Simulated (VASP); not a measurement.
# MgGa11HO18 (a cell with a defect) in VASP: a series of runs, part 2 of 2

VASP 6.6.1.

## 3. Single point, LDA, collinear spin

Input file INCAR:

```
  PREC = Accurate
  ENCUT = 520
  EDIFF = 1E-6
  ISMEAR = -1
  SIGMA = 0.01
  LREAL = Auto
  LASPH = True
  NELM = 200
  ALGO = Normal
  ISIF = 2
  LWAVE = False
  LCHARG = False
  ISPIN = 2
  MAGMOM = 0.01 0.01 0.01 0.01 0.02 0.01 0.01 0.01 0.01 0.01 0.01 0.03 0.02 0.03 0.03 0.03 0.03 0.01 0.02 0.03 0.03 0.03 0.02 0.03 0.02 0.03 0.04 0.03 0.03 0 0
  LORBIT = 11
  NUPDOWN = 1.0
  GGA = CA
  NBANDS = 152
  NELECT = 255.0
  GGA_COMPAT = False
```

Input file KPOINTS:

```
Automatic mesh
0
Gamma
  1 1 1
  0.25 0.25 0.25
```

Input file POSCAR:

```
MgGa11HO18
1.0
    0.0000000000      9.2496621786      0.0000000000
   -1.3977182419      0.0000000000      5.7085775531
    6.2279771498     -1.5416103631      0.0067278629
Ga O Mg H
11 18 1 1
Direct
    0.1168326839      0.6942344790      0.6865196157
    0.2204132192      0.3246655591      0.3237928186
    0.2976013795      0.2095837823      0.8166226194
    0.0317231120      0.8043581721      0.1864411472
    0.5542538900      0.3250414910      0.3309465591
    0.6425477632      0.2070747362      0.8183059052
    0.3580712188      0.8037218311      0.1976586968
    0.7812946784      0.6920483138      0.6901764887
    0.8893430493      0.3254383770      0.3239430043
    0.9713073429      0.2114732860      0.8244880411
    0.7092815816      0.8078008134      0.2008865369
    0.1682053321      0.7525735126      0.0109440859
    0.1656956117      0.2628820563      0.9989929054
    0.2722567649      0.4417236568      0.6567072806
    0.0589226769      0.5713271969      0.3513946503
    0.0559483339      0.1184900288      0.3341969585
    0.2772923511      0.9007622027      0.6777495882
    0.5050691768      0.7218195064      0.0228216563
    0.4992211397      0.2853233788      0.9914175460
    0.6150997244      0.4407813723      0.6591177821
    0.3905179435      0.5599210635      0.3415102271
    0.3902632520      0.1164260657      0.3311851769
    0.6179745000      0.8991996487      0.6765216408
    0.8364476396      0.7523165550      0.0130528366
    0.8350328184      0.2648765892      0.9998364588
    0.9432989345      0.4441419846      0.6592186534
    0.7269558055      0.5691239579      0.3531975594
    0.7196309323      0.1211579794      0.3264677181
    0.9460211018      0.8969724084      0.6750999357
    0.4469934323      0.6897449335      0.6768769009
    0.5025463863      0.5394804522      0.0080916734
```

Potentials or basis: VASP PAW LDA potentials, release 64 (Ga_d, O, Mg, H).

On the command line:

```console
> cat potpaw_LDA.64/Ga_d/POTCAR potpaw_LDA.64/O/POTCAR potpaw_LDA.64/Mg/POTCAR potpaw_LDA.64/H/POTCAR > POTCAR
> mpirun -np 1 vasp_std > vasp.out
```

Wall time 4.4 min (1 thread of AMD EPYC 9755, shared host); peak memory 0.35 GiB.

The run converged. Its results:

| Quantity | Value |
| --- | --- |
| Free energy | -201.4536 eV |
| Largest force | 0.442 eV/Å |
| Net moment | 1.00 μB per cell |
| Site moments | Ga +0.02, +0.03, +0.04 (each value once); O +0.03, +0.02 (each value once); Mg +0.00; H -0.00 μB |
| Valence electrons inside the program's atomic spheres | Ga 11.63, 11.86, 11.84, 11.64, 11.87 (each value once); O 5.05, 5.03, 5.02, 5.04, 5.12, 5.01 (each value once); Mg 0.42; H 0.64 |

Forces on the atoms (eV/Å):
```
Ga  -0.001  0.027  0.029
Ga  -0.002  0.008 -0.009
Ga   0.031 -0.025 -0.002
Ga  -0.067  0.008 -0.011
Ga   0.057 -0.013 -0.002
Ga   0.027  0.018  0.009
Ga  -0.067  0.024 -0.028
Ga  -0.004 -0.015  0.030
Ga  -0.007  0.000 -0.012
Ga   0.066  0.009  0.009
Ga  -0.081 -0.042 -0.014
O    0.095 -0.011  0.050
O   -0.065  0.000 -0.038
O   -0.065 -0.057 -0.021
O    0.072  0.000 -0.019
O   -0.215  0.000  0.054
O    0.183 -0.108  0.003
O    0.135  0.001  0.352
O   -0.096  0.006  0.066
O   -0.068  0.059 -0.029
O   -0.006 -0.001 -0.058
O   -0.188 -0.018  0.058
O    0.196  0.112 -0.001
O    0.086  0.013  0.050
O   -0.072 -0.005 -0.050
O   -0.075 -0.011  0.018
O    0.068  0.008 -0.005
O   -0.175  0.023  0.048
O    0.216  0.000 -0.057
Mg  -0.055 -0.007  0.017
H    0.074 -0.002 -0.436
```

Caveat: the k points lie up to 1.10 Å⁻¹ apart, too coarse for converged energies, forces and pressures; the cell carries a net charge on a neutralising background, which shifts energy and pressure; the total moment is fixed, so each spin has its own Fermi level and the state may be an excited one.

## 4. Single point, LDA, collinear spin

Input file INCAR:

```
ALGO = Normal
EDIFF = 1E-6
ENCUT = 520
GGA_COMPAT = False
ISIF = 2
ISMEAR = -1
ISPIN = 2
LASPH = True
LCHARG = False
LORBIT = 11
LREAL = Auto
LWAVE = False
MAGMOM = 0 0 0 0 0 0 0 0 0 0 0 0.1 0.11 0.02 0.02 0.11 0.09 0 0.01 0.02 0.02 0.04 0.07 0.1 0.11 0.02 0.01 0.03 0.07 0 0
NBANDS = 152
NELECT = 253.0
NELM = 200
NUPDOWN = 1.0
PREC = Accurate
SIGMA = 0.01
```

KPOINTS is that of step 3.

Input file POSCAR:

```
MgGa11HO18
1.0
    0.0000000000      9.2496621786      0.0000000000
   -1.3977182419      0.0000000000      5.7085775531
    6.2279771498     -1.5416103631      0.0067278629
Ga O Mg H
11 18 1 1
Direct
    0.1164461737      0.6915908544      0.6882975011
    0.2222632326      0.3273670624      0.3285836508
    0.2988678902      0.2119906089      0.8207887328
    0.0312208668      0.8009284047      0.1865010935
    0.5545258400      0.3256326154      0.3310938204
    0.6422586274      0.2101746660      0.8195879541
    0.3604478052      0.8029765734      0.1994204330
    0.7805070168      0.6902629479      0.6903529516
    0.8886036456      0.3287659098      0.3262721879
    0.9716933955      0.2127944291      0.8262006632
    0.7064835819      0.8082185635      0.2015742193
    0.1693919402      0.7481140086      0.0148143376
    0.1659688228      0.2684146457      1.0034403455
    0.2702181562      0.4409830715      0.6579782489
    0.0581378848      0.5728335550      0.3529652886
    0.0544867464      0.1167066471      0.3288398677
    0.2749394650      0.9025872659      0.6805428882
    0.5053600934      0.7224522277      0.0264208248
    0.4999154462      0.2872618766      0.9933715014
    0.6162799781      0.4408357122      0.6583018611
    0.3905641857      0.5609167803      0.3433411294
    0.3901543335      0.1158221640      0.3311470803
    0.6200361565      0.9016402276      0.6795629218
    0.8354514176      0.7472716090      0.0160683978
    0.8356013167      0.2721437416      1.0024746401
    0.9440619088      0.4426486431      0.6598647355
    0.7276364035      0.5714953290      0.3545513604
    0.7206500952      0.1211614304      0.3254452466
    0.9471878780      0.8971199767      0.6831144053
    0.4474049118      0.6916598631      0.6792453467
    0.5029835539      0.5386228900      0.0105572717
```

On the command line:

```console
> cat potpaw_LDA.64/Ga_d/POTCAR potpaw_LDA.64/O/POTCAR potpaw_LDA.64/Mg/POTCAR potpaw_LDA.64/H/POTCAR > POTCAR
> mpirun -np 1 vasp_std > vasp.out
```

It took 5.5 min on 1 thread of AMD EPYC 9755, shared host; peak memory 0.36 GiB.

It converged, with:

- Free energy: -211.5937 eV
- Largest force: 0.410 eV/Å
- Net moment: 1.00 μB per cell
- Site moments: Ga -0.00; O +0.09, +0.10, +0.02, +0.08, +0.01, +0.04, +0.07, +0.03, +0.06 (each value once); Mg -0.00; H +0.00 μB
- Valence electrons inside the program's atomic spheres: Ga 11.58, 11.81, 11.80, 11.57, 11.59, 11.79 (each value once); O 5.01, 5.00, 4.98, 5.11, 5.02, 4.99 (each value once); Mg 0.40; H 0.62

Forces in eV/Å, atoms in the order of the input:
```
Ga  -0.004  0.026  0.016
Ga  -0.010  0.001 -0.003
Ga   0.022 -0.038  0.015
Ga  -0.051 -0.002 -0.012
Ga   0.047 -0.008 -0.001
Ga   0.028  0.033  0.028
Ga  -0.073  0.020 -0.038
Ga  -0.005 -0.020  0.016
Ga  -0.011  0.006 -0.006
Ga   0.073  0.002  0.028
Ga  -0.081 -0.018 -0.031
O    0.082 -0.005  0.040
O   -0.070  0.010 -0.037
O   -0.058 -0.060 -0.029
O    0.069  0.001 -0.022
O   -0.197  0.008  0.058
O    0.182 -0.105  0.011
O    0.156 -0.006  0.349
O   -0.083  0.003  0.052
O   -0.061  0.064 -0.034
O   -0.015  0.003 -0.058
O   -0.183 -0.010  0.061
O    0.180  0.105  0.009
O    0.073  0.005  0.040
O   -0.070 -0.006 -0.045
O   -0.064 -0.004  0.019
O    0.060 -0.004 -0.009
O   -0.168  0.004  0.052
O    0.204 -0.001 -0.061
Mg  -0.022  0.001  0.001
H    0.049 -0.003 -0.407
```

Caveat: the k points lie up to 1.10 Å⁻¹ apart, too coarse for converged energies, forces and pressures; the cell carries a net charge on a neutralising background, which shifts energy and pressure; the total moment is fixed, so each spin has its own Fermi level and the state may be an excited one.
